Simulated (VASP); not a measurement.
# YB6 (Pm-3m) in VASP: a series of runs, part 3 of 3

VASP 6.6.1. Earlier steps stand in the parts before.

### Step 5. Single point, r2SCAN (volume scaled by 0.97, then relaxed in part)

POSCAR reads:

```
YB6
1.0
    4.0478390603      0.0000000000      0.0000000000
    0.0000000000      4.0478390603      0.0000000000
    0.0000000000      0.0000000000      4.0478390603
Y B
1 6
Direct
    0.0000000000      0.0000000000      0.0000000000
    0.1985676732      0.5000000000      0.5000000000
    0.5000000000      0.1985676732      0.5000000000
    0.8014323268      0.5000000000      0.5000000000
    0.5000000000      0.8014323268      0.5000000000
    0.5000000000      0.5000000000      0.1985676732
    0.5000000000      0.5000000000      0.8014323268
```

INCAR.step1 reads:

```
ALGO = Normal ; EDIFF = 1E-4
ENCUT = 520 ; GGA = PE
ISMEAR = 0 ; LASPH = True
LCHARG = False ; LREAL = False
LWAVE = True ; NBANDS = 24
NELM = 60 ; PREC = Accurate
SIGMA = 0.1
```

INCAR.step2 reads:

```
ALGO = Normal ; EDIFF = 1E-6
ENCUT = 520 ; ISIF = 2
ISMEAR = 0 ; ISTART = 1
LASPH = True ; LCHARG = False
LMIXTAU = True ; LREAL = False
LWAVE = False ; METAGGA = R2SCAN
NBANDS = 24 ; NELM = 60
PREC = Accurate ; SIGMA = 0.1
```

KPOINTS reads:

```
k-points
0
Gamma
  10 10 10
```

Potentials or basis: VASP PAW PBE potentials, release 64 (Y_sv, B).

Run with:

```console
$ cat potpaw_PBE.64/Y_sv/POTCAR potpaw_PBE.64/B/POTCAR > POTCAR
$ cp INCAR.step1 INCAR
$ mpirun -np 1 vasp_std > vasp.out
$ cp INCAR.step2 INCAR
$ mpirun -np 1 vasp_std > vasp.out
```

OUTCAR:

```text
EDIFF = 1E-6
   ENCUT = 520
   ISIF = 2
   ISMEAR = 0
   ISTART = 1
   LASPH = True
   LREAL = False
   METAGGA = R2SCAN
   NELM = 60
   PREC = Accurate

 ion  position               nearest neighbor table
   1  0.000  0.000  0.000-   2 2.97   3 2.97   4 2.97   5 2.97   6 2.97   7 2.97   2 2.97   3 2.97
                             4 2.97   5 2.97   2 2.97   4 2.97   6 2.97   7 2.97   2 2.97   4 2.97
   2  0.199  0.500  0.500-   4 1.61   3 1.73   5 1.73   6 1.73   7 1.73   1 2.97   1 2.97   1 2.97
                             1 2.97
   3  0.500  0.199  0.500-   5 1.61   4 1.73   2 1.73   6 1.73   7 1.73   1 2.97   1 2.97   1 2.97
                             1 2.97
   4  0.801  0.500  0.500-   2 1.61   3 1.73   5 1.73   6 1.73   7 1.73   1 2.97   1 2.97   1 2.97
                             1 2.97
   5  0.500  0.801  0.500-   3 1.61   2 1.73   4 1.73   6 1.73   7 1.73   1 2.97   1 2.97   1 2.97
                             1 2.97
   6  0.500  0.500  0.199-   7 1.61   3 1.73   4 1.73   5 1.73   2 1.73   1 2.97   1 2.97   1 2.97
                             1 2.97
   7  0.500  0.500  0.801-   6 1.61   3 1.73   4 1.73   5 1.73   2 1.73   1 2.97   1 2.97   1 2.97
                             1 2.97

  LATTYP: Found a simple cubic cell.
 ALAT       =     4.0478390603

  Lattice vectors:

 A1 = (   4.0478390603,   0.0000000000,   0.0000000000)
 A2 = (   0.0000000000,   4.0478390603,   0.0000000000)
 A3 = (   0.0000000000,   0.0000000000,   4.0478390603)

Analysis of symmetry for initial positions (statically):
=====================================================================
 Subroutine PRICEL returns:
 Original cell was already a primitive cell.

 Routine SETGRP: Setting up the symmetry group for a
 simple cubic supercell.

 Subroutine GETGRP returns: Found 48 space group operations
 (whereof 48 operations were pure point group operations)
 out of a pool of 48 trial point group operations.

The static configuration has the point symmetry O_h .

Analysis of symmetry for dynamics (positions and initial velocities):
=====================================================================
 Subroutine PRICEL returns:
 Original cell was already a primitive cell.

 Routine SETGRP: Setting up the symmetry group for a
 simple cubic supercell.

 Subroutine GETGRP returns: Found 48 space group operations
 (whereof 48 operations were pure point group operations)
 out of a pool of 48 trial point group operations.

The dynamic configuration has the point symmetry O_h .

 Subroutine INISYM returns: Found 48 space group operations
 (whereof 48 operations are pure point group operations),
 and found     1 'primitive' translations

----------------------------------------------------------------------------------------

                                     Primitive cell

  volume of cell :      66.3238

  direct lattice vectors                    reciprocal lattice vectors
     4.047839060  0.000000000  0.000000000     0.247045395  0.000000000  0.000000000
     0.000000000  4.047839060  0.000000000     0.000000000  0.247045395  0.000000000
     0.000000000  0.000000000  4.047839060     0.000000000  0.000000000  0.247045395

  length of vectors
     4.047839060  4.047839060  4.047839060     0.247045395  0.247045395  0.247045395

  position of ions in fractional coordinates (direct lattice)
     0.000000000  0.000000000  0.000000000
     0.198567673  0.500000000  0.500000000
     0.500000000  0.198567673  0.500000000
     0.801432327  0.500000000  0.500000000
[... 44 lines left out ...]
  0.200000  0.000000  0.000000      6.000000
  0.300000  0.000000  0.000000      6.000000
  0.400000  0.000000  0.000000      6.000000
  0.500000  0.000000  0.000000      3.000000
[... 16 lines left out ...]
  0.200000  0.100000  0.100000     24.000000
  0.300000  0.100000  0.100000     24.000000
 [... further k-points ...]
   k-points           NKPTS =     56   k-points in BZ     NKDIM =     56   number of bands    NBANDS=     24
   number of dos      NEDOS =    301   number of ions     NIONS =      7
   total plane-waves  NPLWV =  27000
   dimension x,y,z NGX =    30 NGY =   30 NGZ =   30
   dimension x,y,z NGXF=    60 NGYF=   60 NGZF=   60
   ions per type =               1   6
   NGX,Y,Z   is equivalent  to a cutoff of  12.32, 12.32, 12.32 a.u.
   NGXF,Y,Z  is equivalent  to a cutoff of  24.64, 24.64, 24.64 a.u.
 SYSTEM =  unknown system
   PREC   = accura    normal or accurate (medium, high low for compatibility)
   ISTART =      1    job   : 0-new  1-cont  2-samecut
   ICHARG =      0    charge: 1-file 2-atom 10-const
   ISPIN  =      1    spin polarized calculation?
   LNONCOLLINEAR =      F non collinear calculations
   LSORBIT =      F    spin-orbit coupling
   LASPH  =      T    aspherical Exc in radial PAW
   ENCUT  =  520.0 eV  38.22 Ry    6.18 a.u.   7.53  7.53  7.53*2*pi/ulx,y,z
   NELM   =     60;   NELMIN=  2; NELMDL=  0     # of ELM steps
   EDIFF  = 0.1E-05   stopping-criterion for ELM
   LREAL  =      F    real-space projection
   EDIFFG = 0.1E-04   stopping-criterion for IOM
   NSW    =      0    number of steps for IOM
   IBRION =     -1    ionic relax: 0-MD 1-quasi-New 2-CG
   NFREE  =      0    steps in history (QN), initial steepest desc. (CG)
   ISIF   =      2    stress and relaxation
   ISYM   =      2    0-nonsym 1-usesym 2-fastsym
   POTIM  = 0.5000    time-step for ionic-motion
   TEBEG  =    0.0;   TEEND  =   0.0 temperature during run
   PSTRESS=    0.0 pullay stress
   NELECT =      29.0000    total number of electrons
   NUPDOWN=      -1.0000    fix difference up-down
   EMIN   =  10.00;   EMAX   =-10.00  energy-range for DOS
   EFERMI =   0.00;   METHOD = LEGACY
   ISMEAR =     0;   SIGMA  =   0.10  broadening in eV -4-tet -1-fermi 0-gaus
   EFERMI_NEDOS =   21; number of points for ismear=-14 and -15
   IALGO  =     38    algorithm
   IMIX   =      4    mixing-type and parameters
     AMIX     =   0.40;   BMIX     =  1.00
     AMIX_MAG =   1.60;   BMIX_MAG =  1.00
  volume/ion in A,a.u.               =       9.47        63.94
  Fermi-wavevector in a.u.,A,eV,Ry     =   1.242561  2.348099 21.006810  1.543957
  Thomas-Fermi vector in A             =   2.376910
   LORBIT       =      0    0 simple, 1 ext, 2 COOP (PROOUT), +10 PAW based schemes
   METAGGA = R2SCAN    functional components
   LHFCALC =     F    Hartree Fock is set to
   AEXX    =    0.0000 exact exchange contribution
   IVDW    =     0    specifies the selected vdW correction
   LEPSILON=     F    determine dielectric tensor
   LRPA    =     F    only Hartree local field effects (RPA)
 non-spin polarized calculation
 Gauss-broadening in eV      SIGMA  =   0.10
  energy-cutoff  :      520.00
  volume of cell :       66.32
 maximum number of plane-waves:      1806
   NGX = 15   NGY = 15   NGZ = 15

 number of electron      28.9999998 magnetization

 Free energy of the ion-electron system (eV)
  ---------------------------------------------------
  ext. energy  EPLUGINS =         0.00000000
  ---------------------------------------------------
  free energy    TOTEN  =       -67.56713740 eV

  energy without entropy =      -67.56224475  energy(sigma->0) =      -67.56469107

 E-fermi :   7.0065     XC(G=0): -11.9981

 val. band max:        6.9922650621   @ k =   0.2000   0.2000   0.0000
 cond. band min:       7.0210365045   @ k =   0.4000   0.3000   0.1000
 fundamental gap:      0.0287714424
 Fermi energy:         7.0064506694

 k-point     1 :       0.0000    0.0000    0.0000
  band No.  band energies     occupation
      1     -38.8548      2.00000
      2     -18.1294      2.00000
      3     -18.1294      2.00000
      4     -18.1294      2.00000
      5     -10.4270      2.00000
      6      -2.3152      2.00000
[... 637 lines left out ...]
     23      12.3117      0.00000
     24      14.2154      0.00000

 [... further k-points ...]
[... 5 lines left out ...]
  --------------------------------------------------------------------------------------
  -------------------------------------------------------------------------------------
  Total        2.4493122      2.4493122      2.4493122      0.0000000     -0.0000000      0.0000000
  in kB       59.1677459     59.1677459     59.1677459      0.0000000     -0.0000000      0.0000000
  external PRESSURE =      59.1677459 kB  Pullay stress =       0.0000000 kB

 VOLUME and BASIS-vectors are now :
 -----------------------------------------------------------------------------
  energy-cutoff  :      520.00
  volume of cell :       66.32
      direct lattice vectors                 reciprocal lattice vectors
     4.047839060  0.000000000  0.000000000     0.247045395  0.000000000  0.000000000
     0.000000000  4.047839060  0.000000000     0.000000000  0.247045395  0.000000000
     0.000000000  0.000000000  4.047839060     0.000000000  0.000000000  0.247045395

 POSITION                                       TOTAL-FORCE (eV/Angst)
 -----------------------------------------------------------------------------------
      0.00000      0.00000      0.00000         0.000000     -0.000000      0.000000
      0.80377      2.02392      2.02392        -0.033981      0.000000      0.000000
      2.02392      0.80377      2.02392         0.000000     -0.033981      0.000000
      3.24407      2.02392      2.02392         0.033981     -0.000000      0.000000
      2.02392      3.24407      2.02392        -0.000000      0.033981      0.000000
      2.02392      2.02392      0.80377        -0.000000      0.000000     -0.033981
      2.02392      2.02392      3.24407         0.000000      0.000000      0.033981
 -----------------------------------------------------------------------------------
    total drift:                                0.000000     -0.000000      0.000000

  FREE ENERGIE OF THE ION-ELECTRON SYSTEM (eV)
  ---------------------------------------------------
  free  energy   TOTEN  =       -67.5671373954 eV

  energy  without entropy=      -67.5622447494  energy(sigma->0) =      -67.56469107
```

Wall time 2.1 min (1 thread of Intel Xeon 6975P-C (Granite Rapids), shared host); peak memory 0.23 GiB.

Results:

- Free energy: -67.5671 eV
- Pressure: 5.9 GPa
- Largest force: 0.034 eV/Å

Forces in eV/Å, atoms in the order of the input:
```
Y    0.000  0.000  0.000
B   -0.034  0.000  0.000
B    0.000 -0.034  0.000
B    0.034  0.000  0.000
B    0.000  0.034  0.000
B    0.000  0.000 -0.034
B    0.000  0.000  0.034
```

Caveat: the PAW data sets were made with another functional, which shifts forces and pressure a little.

### Step 6. Overview

| cell | gap on the mesh (eV) | pressure (GPa) | largest force (eV/Å) |
| --- | --- | --- | --- |
| a = 3.919 Å, 7 atoms | none | 29.0 | 0.06 |
| a = 3.963 Å, 7 atoms | none | 20.2 | 0.05 |
| a = 4.006 Å, 7 atoms | none | 12.5 | 0.04 |
| a = 4.048 Å, 7 atoms | none | 5.9 | 0.03 |

Alike in all rows: task single point; level r2SCAN; potentials or basis VASP PAW PBE potentials, release 64 (Y_sv, B); no spin polarisation; k mesh 10 × 10 × 10; cutoff (eV) 520; smearing gaussian 0.1 eV.

Caveats: the PAW data sets were made with another functional, which shifts forces and pressure a little.

Absolute energies hang on the potentials; compare differences alone.
